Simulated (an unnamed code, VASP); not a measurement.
# TiS2: VASP beside the unnamed code

Aim: how closely do two programs agree when they are given the same cell, functional and k mesh?

Main program and level: unnamed code; plane waves, with VASP 6.6.1 beside it; single point at PBE.

The database entry behind the starting cell is an old determination (1949), so it need not match the best structure at ambient conditions.

## (1) The starting structure

The cell holds 6 atoms: 4 S and 2 Ti. Cell: a = 3.412 Å, b = 3.412 Å, c = 23.543 Å, α = 90.0°, β = 90.0°, γ = 120.0°. It derives from TiS2. The (0 0 1) slab of TiS2, cut from the database cell (so at first; earlier steps may have moved the atoms). Vacuum lies along c.

Coordinates:

```cif
data_structure
_symmetry_space_group_name_H-M 'P 1'
_symmetry_Int_Tables_number 1
_cell_length_a 3.4120
_cell_length_b 3.4120
_cell_length_c 23.5425
_cell_angle_alpha 90.000
_cell_angle_beta 90.000
_cell_angle_gamma 120.000
_cell_volume 237.36
loop_
_atom_site_label
_atom_site_type_symbol
_atom_site_fract_x
_atom_site_fract_y
_atom_site_fract_z
_atom_site_occupancy
S1 S 0.66667 0.33333 0.31857 1
S2 S 0.33333 0.66667 0.43952 1
S3 S 0.66667 0.33333 0.58732 1
S4 S 0.33333 0.66667 0.70819 1
Ti5 Ti 0.00000 0.00000 0.37905 1
Ti6 Ti 0.00000 0.00000 0.64767 1
```

## (2) the unnamed code: single point, PBE

The unnamed code runs on its default PAW (the set named soft_2) files.

With cell and atoms fixed, the geometry can't cause a difference; cores, projectors, grids and the points listed under the comparison can.

The input, input.yaml:

```yaml
crystal:
  lattice:
    - [3.4120005726, 0.0, 0.0]
    - [-1.7060002863, 2.9548791736, 0.0]
    - [0.0, 0.0, 23.5425]
  atoms:
    - { symbol: S, position: [0.66666667, 0.33333333, 0.31857279] }
    - { symbol: S, position: [0.33333333, 0.66666667, 0.43952426] }
    - { symbol: S, position: [0.66666667, 0.33333333, 0.5873173448] }
    - { symbol: S, position: [0.33333333, 0.66666667, 0.7081886582] }
    - { symbol: Ti, position: [0.0, 0.0, 0.37904853] }
    - { symbol: Ti, position: [0.0, 0.0, 0.6476689774] }
hamiltonian:
  xc: pbe
  pseudopotentials: { kind: paw }
kpoints:
  mp_grid: { grid: [9, 9, 1] }
scf:
  occupations: { method: gaussian, width: 0.05 }
  n_extra_bands: 5
efield:
  axis: 3
  dipole_correction: true
  ramp_width: 0.04
output:
  forces: true
  eigenvalues: true
```

The run is started by

```
$ dft run input.yaml --threads 4 --pin off --max-ram 9216MiB --backend cpu --events-out ev --progress --plain --runs-dir out
```

Numbers of over 12 decimals in the logs are rounded to 6 here.

Output:

```text
scf.n_extra_bands = 5 over 24 filled bands (N_el = 48.0): the run solves 29 bands
Engine: dft, x86_64-unknown-linux-gnu
Pseudopotentials: kind: paw
Pseudopotential: S, paw, valence charge 6, recommended cutoff 420 eV (normal), S.paw
Pseudopotential: Ti, paw, valence charge 12, recommended cutoff 420 eV (normal), Ti.paw
Functional definition: PBE
  parameter kappa = 0.804
  parameter beta = 0.066725
  exchange = pbe_x(kappa = kappa, mu = beta*pi^2/3)
  correlation = pbe_c(beta = beta)
Crystal: 6 atoms, lattice volume = 237.357 Å³
Basis set: ecut = 420 eV, 4639 PW (Γ), exchange–correlation on 48×48×320 points (8 copies of the dense FFT grid, shifted against one another)
Bands: 29, of which v1, the nominal top of the filled ones, is band 24 counted from 1 (23 counted from 0)
Symmetry: 6 space group operations
Space group: P3m1 (ITA 156), of the structure as read, at distance tolerance 6.2e-5 Å
k-points: 12 of 81 (time reversal used)
Non-local potential: S, projectors of the file, l = 0: 2, l = 1: 2, l = 2: 2
Non-local potential: Ti, projectors of the file, l = 0: 3, l = 1: 2, l = 2: 3, l = 3: 1
PAW form: soft (Blöchl's): semilocal exchange-correlation on the pseudo side does not see the compensation charge
PAW one-centre angular grid: S, 110 points (default); XC on 64 Gauss nodes
PAW one-centre angular grid: Ti, 590 points (default); XC on 64 Gauss nodes
Initial density: superposition of atomic densities (neutral atoms: chi_scale 0, normalization atom), corrected by the library's trained network
Initial wavefunctions: pseudopotential atomic-orbital guess
Functional: x = pbe(κ = 0.804, μ = 0.219515), c = pbe(β = 0.066725)
SCF iter   1: F=—  HF=-8615.386228 eV  |F-HF|=—  |Δ(HF+E_count)|=         —  Δρ=2.66e-3  dr2=3.42e-2  ethr=1.77e-3  p=-0.000 e·Å  D=-2.32e-4 V/Å  ΔV_dip=0.01 eV  dr2_dipole=6.64e-7  V_vac-E_F(+/−)=5.81/5.80 eV  ⟨swp⟩=6.7  Hψ=1626  notcnv=0
efield: sawtooth ramp at fractional position 0.9934 (placed from the atoms, in the widest stretch of the axis that holds none; the zero of the levels goes with the place), width 0.0400; the density the first Hamiltonian is built on has a dipole p = -0.000 e·Å; the dipole correction subtracts the counter field D = -2.32e-4 V/Å, which shifts the + side's vacuum level by +0.01 eV against the − side's; the planar-averaged density in the ramp window peaks in size at 7.9e-5 e/Å³
preconditioner: auto → LDOS  [insulator: Δε(μ)=0.062 eV  Ē_g=6.371 eV  σ=0.050 eV  W_gap=0.60  n_scr=14 (ndim 8)  ℏωp=13.6 eV  f_vac=0.474  D(μ)=1.60/eV (n_scr^D=8)  ε∞_Penn≈5.6  β→1.0]
SCF iter   2: F=—  HF=-8615.396957 eV  |F-HF|=—  |Δ(HF+E_count)|=   1.07e-2  Δρ=4.70e-3  dr2=1.15e-1  ethr=7.13e-5  p=-0.001 e·Å  D=-5.20e-4 V/Å  ΔV_dip=0.01 eV  dr2_dipole=1.24e-6  V_vac-E_F(+/−)=5.89/5.88 eV  ⟨swp⟩=2.8  Hψ=811  notcnv=0  defer=10
SCF iter   3: F=—  HF=-8615.385482 eV  |F-HF|=—  |Δ(HF+E_count)|=   1.15e-2  Δρ=4.75e-4  dr2=1.05e-3  ethr=7.13e-5  p=-0.000 e·Å  D=-1.54e-4 V/Å  ΔV_dip=0.00 eV  dr2_dipole=4.76e-7  V_vac-E_F(+/−)=5.78/5.77 eV  ⟨swp⟩=2.2  Hψ=535  notcnv=0  defer=10
SCF iter   4: F=—  HF=-8615.385379 eV  |F-HF|=—  |Δ(HF+E_count)|=   1.02e-4  Δρ=7.22e-5  dr2=3.55e-5  ethr=2.19e-6  p=-0.000 e·Å  D=-2.48e-4 V/Å  ΔV_dip=0.01 eV  dr2_dipole=2.14e-7  V_vac-E_F(+/−)=5.77/5.77 eV  ⟨swp⟩=2.2  Hψ=526  notcnv=0  defer=10
SCF iter   5: F=—  HF=-8615.385215 eV  |F-HF|=—  |Δ(HF+E_count)|=   1.65e-4  Δρ=2.20e-5  dr2=2.82e-6  ethr=7.39e-8  p=-0.000 e·Å  D=-2.11e-4 V/Å  ΔV_dip=0.00 eV  dr2_dipole=4.59e-10  V_vac-E_F(+/−)=5.78/5.78 eV  ⟨swp⟩=2.0  Hψ=509  notcnv=0  defer=10
SCF iter   6: F=-8615.385215 eV  HF=-8615.385215 eV  |F-HF|=1.24e-7  |Δ(HF+E_count)|=   4.38e-8  Δρ=3.89e-6  dr2=2.84e-8  ethr=2.08e-10  p=-0.000 e·Å  D=-2.22e-4 V/Å  ΔV_dip=0.01 eV  dr2_dipole=7.27e-10  V_vac-E_F(+/−)=5.78/5.77 eV  ⟨swp⟩=8.8  Hψ=1958  notcnv=0
SCF 1 converged in 6 iterations: F = -8615.385215 eV  dr2 = 2.84e-8
  greatest PAW one-centre occupation: 0.999 electrons in one spin orbital (limit 2), on the Ti atom at site 5 (counted from 0), in its partial waves of l = 0
SCF converged after 6 iterations
Free energy (F): -8615.385215 eV
Harris-Foulkes:  -8615.385215 eV  (|F-HF|=1.24e-7)
Internal energy: -8615.382209 eV  (E = F + TS)
E sigma→0 (E₀):  -8615.383712 eV
Entropy (-TS):   -0.003006 eV (-0.501 meV/atom)
Fermi energy:    0.803027 eV
Dipole field:    D = -0.000189 V/Å  (p = -0.000247 e·Å, saw-weighted, corrected)
Work function:   Φ+ = 5.7791 eV   Φ− = 5.7747 eV
Levels:          The Fermi level and band energies are counted from a zero that moves with the ramp; work functions are not
--- Per-component energies (eV) ---
  E_band       = -766.478425
  E_kinetic    = 969.184363
  E_local      = -24399.775158  (includes V_loc(G=0)·N_el)
  E_nonlocal   = 125.206040
  E_hartree    = 11745.183597
  E_xc         = -584.284368
  E_vxc        = -594.698597  (∫ρ·V_xc dr)
  E_paw        = -4493.421289  (= ΣΔE_a)
  E_vpaw       = -356.753331  (= ΣTr[D̂ρ^β])
  E_aug_tail   = 0.000277  (compensation charges beyond the density's cutoff)
  E_efield     = 0.000000  (sawtooth field / dipole correction)
  E_vefield    = -0.000000  (∫n·V_field dr)
  E_ewald      = 8022.524330
  E_smearing   = -0.003006  (= −TS)
  E_closure    = 0.000000  (closes the sum)
  Σ components = -8615.385215   (vs F -8615.385215, Δ=0.00e0)
--- Forces (eV/Å), atoms counted from 1 ---
  atom   1  S      0.00000000     0.00000000     0.02791794
  atom   2  S     -0.00000000    -0.00000000    -0.04989219
  atom   3  S      0.00000000     0.00000000     0.02563546
  atom   4  S     -0.00000000    -0.00000000    -0.03042884
  atom   5  Ti     0.00000000    -0.00000000     0.01267507
  atom   6  Ti     0.00000000     0.00000000     0.01410123
  max |Σ_I F_I| component: 8.67e-6 eV/Å
--- Band table (eV; the first three rows and the last of 12) ---
  k-point 0: bands = [... 20 lower, 0.7820, 0.7820, 0.8038, 0.8038, 1.2254, 1.2254, 1.2276, 1.2276, ... 1 higher]
  k-point 1: bands = [... 20 lower, -0.2414, -0.0510, 0.2187, 0.2419, 1.3877, 1.4059, 1.7558, 1.7615, ... 1 higher]
  k-point 2: bands = [... 20 lower, -0.3436, -0.3381, -0.3149, -0.0443, 1.1989, 1.2487, 2.1840, 2.1977, ... 1 higher]
  k-point 11: bands = [... 20 lower, -1.6660, -1.6647, -1.5799, -1.5788, 1.9038, 1.9074, 2.3365, 2.3375, ... 1 higher]
```

Run time: 1.3 s. Hardware: 4 threads of Intel Xeon Platinum 8375C at 2.90GHz (Ice Lake), shared host; peak memory 0.57 GiB.

## (3) VASP: single point, PBE

The same cell, functional, mesh and smearing now go to VASP, with its own data sets and cutoff.

Lines of VASP's logs that name or quote its potential files are left out.

The input, INCAR:

```
SYSTEM = TiS2
PREC = Normal
ENCUT = 300
EDIFF = 1E-06
NELM = 120
ISMEAR = 0
SIGMA = 0.05
LREAL = .FALSE.
ALGO = Fast
GGA = PE
NBANDS = 32
LORBIT = 11
LWAVE = .FALSE.
LCHARG = .TRUE.
IDIPOL = 3
LDIPOL = .TRUE.
DIPOL = 0.5 0.5 0.513
LVHAR = .TRUE.
LVACPOTAV = .TRUE.
LELF = .TRUE.
NEDOS = 1500
```

The input, POSCAR:

```
TiS2
1.0
    3.4120005726      0.0000000000      0.0000000000
   -1.7060002863      2.9548791736      0.0000000000
    0.0000000000      0.0000000000     23.5425000000
S Ti
4 2
Direct
    0.6666666700      0.3333333300      0.3185727900
    0.3333333300      0.6666666700      0.4395242600
    0.6666666700      0.3333333300      0.5873173448
    0.3333333300      0.6666666700      0.7081886582
    0.0000000000      0.0000000000      0.3790485300
    0.0000000000      0.0000000000      0.6476689774
```

The input, KPOINTS:

```
Automatic mesh
0
Gamma
9 9 1
0 0 0
```

PAW data sets: S and Ti (PBE family, release 64).

The run is started by

```
$ mpirun -np 2 vasp_std
```

Output:

```text
[banner, memory and clock lines left out]
running    2 mpi-ranks, on    1 nodes
 distrk:  each k-point on    2 cores,    1 groups
 distr:  one band on    1 cores,    2 groups

 POSCAR found type information on POSCAR S Ti
 POSCAR found :  2 types and       6 ions
 LDA part: xc-table for (Slater+PW92), standard interpolation
 POSCAR, INCAR and KPOINTS ok, starting setup
 FFT: planning ... GRIDC
 FFT: planning ... GRID_SOFT
 FFT: planning ... GRID
 WAVECAR not read
 entering main loop
       N       E                     dE             d eps       ncg     rms          rms(c)
DAV:   1     0.187684674906E+03    0.18768E+03   -0.81726E+03   768   0.519E+02
DAV:   2    -0.155998114996E+02   -0.20328E+03   -0.18646E+03   928   0.146E+02
DAV:   3    -0.466061872139E+02   -0.31006E+02   -0.30242E+02   992   0.637E+01
DAV:   4    -0.474361776081E+02   -0.82999E+00   -0.82902E+00   928   0.123E+01
DAV:   5    -0.474569532529E+02   -0.20776E-01   -0.20773E-01  1064   0.197E+00    0.250E+01
RMM:   6    -0.413573115177E+02    0.60996E+01   -0.22239E+01   852   0.201E+01    0.117E+01
RMM:   7    -0.409242591452E+02    0.43305E+00   -0.33907E+00   781   0.768E+00    0.117E+01
RMM:   8    -0.399269974394E+02    0.99726E+00   -0.46043E+00   842   0.937E+00    0.586E+00
RMM:   9    -0.396692842305E+02    0.25771E+00   -0.80756E-01   841   0.446E+00    0.308E+00
RMM:  10    -0.395197328554E+02    0.14955E+00   -0.82270E-02   914   0.148E+00    0.699E-01
RMM:  11    -0.395197680365E+02   -0.35181E-04   -0.30353E-02   919   0.647E-01    0.442E-01
RMM:  12    -0.395185988072E+02    0.11692E-02   -0.24018E-03   954   0.232E-01    0.403E-01
RMM:  13    -0.395182415374E+02    0.35727E-03   -0.69230E-04  1018   0.109E-01    0.359E-01
RMM:  14    -0.395180598347E+02    0.18170E-03   -0.15272E-03   925   0.145E-01    0.146E-01
[...]
RMM:  21    -0.395181300251E+02    0.87038E-05   -0.15700E-04  1179   0.337E-02    0.104E-02
RMM:  22    -0.395181435003E+02   -0.13475E-04   -0.43888E-06   880   0.106E-02    0.118E-02
RMM:  23    -0.395181684944E+02   -0.24994E-04   -0.24081E-05  1026   0.135E-02    0.901E-03
RMM:  24    -0.395182019505E+02   -0.33456E-04   -0.43077E-06   827   0.626E-03    0.800E-03
RMM:  25    -0.395182235782E+02   -0.21628E-04   -0.90107E-06   922   0.827E-03    0.273E-03
RMM:  26    -0.395182353306E+02   -0.11752E-04   -0.84959E-07   670   0.400E-03    0.204E-03
RMM:  27    -0.395182373123E+02   -0.19817E-05   -0.16212E-07   571   0.157E-03    0.214E-03
RMM:  28    -0.395182381109E+02   -0.79854E-06   -0.58558E-08   524   0.107E-03
|                                                                             |
|           W    W    AA    RRRRR   N    N  II  N    N   GGGG   !!!           |
|           W    W   A  A   R    R  NN   N  II  NN   N  G    G  !!!           |
|           W    W  A    A  R    R  N N  N  II  N N  N  G       !!!           |
|           W WW W  AAAAAA  RRRRR   N  N N  II  N  N N  G  GGG   !            |
|           WW  WW  A    A  R   R   N   NN  II  N   NN  G    G                |
|           W    W  A    A  R    R  N    N  II  N    N   GGGG   !!!           |
|                                                                             |
|     Did not find any points to average over, which means that no vacuum     |
|     field-free region was found. Please increase the size of  your cell     |
|     in the dimension of the dipole correction to obtain accurate            |
|     workfunction values.                                                    |
|                                                                             |

   1 F= -.39518238E+02 E0= -.39516608E+02  d E =-.326084E-02
```

OUTCAR, selected parts (step 3):

```text
ion  position               nearest neighbor table
   1  0.667  0.333  0.319-   5 2.43   5 2.43   5 2.43
   2  0.333  0.667  0.440-   5 2.43   5 2.43   5 2.43
   3  0.667  0.333  0.587-   6 2.43   6 2.43   6 2.43
   4  0.333  0.667  0.708-   6 2.43   6 2.43   6 2.43
   5  0.000  0.000  0.379-   2 2.43   2 2.43   2 2.43   1 2.43   1 2.43   1 2.43
   6  0.000  0.000  0.648-   3 2.43   3 2.43   3 2.43   4 2.43   4 2.43   4 2.43

  LATTYP: Found a hexagonal cell.
 ALAT       =     3.4120005726
 C/A-ratio  =     6.8999109171

 Subroutine GETGRP returns: Found  6 space group operations
 (whereof  6 operations were pure point group operations)

The static configuration has the point symmetry C_3v.

 Found     12 irreducible k-points:

   k-points           NKPTS =     12   k-points in BZ     NKDIM =     12   number of bands    NBANDS=     32

   dimension x,y,z NGX =    14 NGY =   14 NGZ =  100
   dimension x,y,z NGXF=    28 NGYF=   28 NGZF=  200

   ENCUT  =  300.0 eV  22.05 Ry    4.70 a.u.   4.82  4.82 33.25*2*pi/ulx,y,z

   NELECT =      32.0000    total number of electrons

 k-points in reciprocal lattice and weights: Automatic mesh
   0.00000000  0.00000000  0.00000000       0.012
   0.11111111  0.00000000  0.00000000       0.074
   0.22222222  0.00000000  0.00000000       0.074
   0.33333333 -0.00000000  0.00000000       0.074
   0.44444444  0.00000000  0.00000000       0.074
   0.11111111  0.11111111  0.00000000       0.074
   0.22222222  0.11111111  0.00000000       0.148
   0.33333333  0.11111111  0.00000000       0.148
   0.44444444  0.11111111  0.00000000       0.074
   0.22222222  0.22222222  0.00000000       0.074
   0.33333333  0.22222222  0.00000000       0.148
   0.33333333  0.33333333  0.00000000       0.025

 dipolmoment           0.000000      0.000000      0.000251 electrons x Angstroem

 average (electrostatic) potential at core
       1 -92.3050       2 -92.3247       3 -92.3281       4 -92.3019       5 -31.7958
       6 -31.7956

 E-fermi :  -1.1387

 k-point     1 :       0.0000    0.0000    0.0000
  band No.  band energies     occupation
    ...
     10      -3.8886      2.00000
     11      -2.8393      2.00000
     12      -2.1873      2.00000
     13      -1.1222      0.63887
     14      -1.1219      0.63421
     15      -1.1000      0.27290
     16      -1.0997      0.27005
     17      -0.7560      0.00000
     18      -0.7559      0.00000
     19      -0.7536      0.00000
    ...

 k-point     2 :       0.1111    0.0000    0.0000
  band No.  band energies     occupation
    ...
     12      -2.1889      2.00000
     13      -2.1561      2.00000
     14      -1.9620      2.00000
     15      -1.7038      2.00000
     16      -1.6808      2.00000
     17      -0.5873      0.00000
     18      -0.5684      0.00000
     19      -0.2139      0.00000
     20      -0.2075      0.00000
     21       0.0499      0.00000
    ...

 k-point     3 :       0.2222    0.0000    0.0000
  band No.  band energies     occupation
    ...
     12      -3.6471      2.00000
     13      -2.2636      2.00000
     14      -2.2610      2.00000
     15      -2.2351      2.00000
     16      -1.9681      2.00000
     17      -0.7725      0.00000
     18      -0.7232      0.00000
     19       0.1961      0.00000
     20       0.2102      0.00000
     21       0.3607      0.00000
    ...

  Total       -0.7471889     -0.7471889     -0.2566023      0.0000000      0.0000000      0.0000000
  in kB       -5.0435877     -5.0435877     -1.7320870      0.0000000      0.0000000      0.0000000
  external PRESSURE =      -3.9397541 kB  Pullay stress =       0.0000000 kB

  energy-cutoff  :      300.00
  volume of cell :      237.36
      direct lattice vectors                 reciprocal lattice vectors
     3.412000573  0.000000000  0.000000000     0.293083186  0.169211657  0.000000000
    -1.706000286  2.954879174  0.000000000     0.000000000  0.338423313  0.000000000
     0.000000000  0.000000000 23.542500000     0.000000000  0.000000000  0.042476373

 POSITION                                       TOTAL-FORCE (eV/Angst)
 -----------------------------------------------------------------------------------
      1.70600      0.98496      7.50000        -0.000000      0.000000      0.011469
     -0.00000      1.96992     10.34750         0.000000     -0.000000     -0.035851
      1.70600      0.98496     13.82692         0.000000     -0.000000      0.010796
     -0.00000      1.96992     16.67253         0.000000     -0.000000     -0.015909
      0.00000      0.00000      8.92375         0.000000     -0.000000      0.018109
      0.00000      0.00000     15.24775         0.000000     -0.000000      0.011387
 -----------------------------------------------------------------------------------
    total drift:                               -0.000002     -0.000001     -0.006841

  FREE ENERGIE OF THE ION-ELECTRON SYSTEM (eV)
  ---------------------------------------------------
  free  energy   TOTEN  =       -39.5182381109 eV

  energy  without entropy=      -39.5149772743  energy(sigma->0) =      -39.51660769

 vacuum level on the upper side and lower side of the slab         4.643         4.638

 total charge
# of ion       s       p       d       tot
------------------------------------------
    1        1.358   2.368   0.000   3.725
    2        1.358   2.367   0.000   3.724
    3        1.358   2.368   0.000   3.725
    4        1.358   2.367   0.000   3.725
    5        0.447   0.779   2.407   3.634
    6        0.448   0.780   2.408   3.636
--------------------------------------------------
tot          6.326  11.029   4.815  22.169

[... 3 further parts left out ...]
```

This run has no spin polarisation, although Ti can carry a moment. The data set Ti keeps the semicore shell frozen, which is cheaper and a little less accurate.

## (4) Comparison

Known differences besides the PAW data sets themselves: the data sets hold 48 valence electrons in the unnamed code (default PAW (the set named soft_2) files) and 32 in VASP; the cutoff is 420 eV in the unnamed code and 300 eV in VASP (PREC = Normal); VASP leaves aspherical gradient terms in its spheres out (LASPH is not set), the unnamed code keeps them. Total energies have different zeros and are not compared.

Both answers:

| quantity | unnamed code | VASP | difference |
| --- | --- | --- | --- |
| work function, lower of the two faces (eV) | 5.77 | 5.78 | 0.00 |
| work function, higher of the two faces (eV) | 5.78 | 5.78 | 0.00 |

At this near-relaxed geometry the largest component of a force difference is 16 meV/Å.

## (5) Results

- difference in work function, higher of the two faces (single point, PBE): -0.0026 eV
- r.m.s. force difference (single point, PBE): 7.2 meV/Å

What this shows: The r.m.s. force difference is 7.2 meV/Å (single point, PBE), within the 12 meV/Å picked in this series as the mark of a large difference. Differences of this kind measure data sets and numerical settings, not the functional's error against experiment.

[Lines on the potential files, build, host, timing and source positions are cut from VASP's logs without a mark.]

[Logs are printed without paths, hosts, clocks, repeated set-up lines and the standing remarks that a program may print on its own settings, such as how far it seeks lower states.]

[Hosts, paths, dates, database ids (printed as entryN), source tags and the programs' standing remarks are cut or masked in the printed files.]
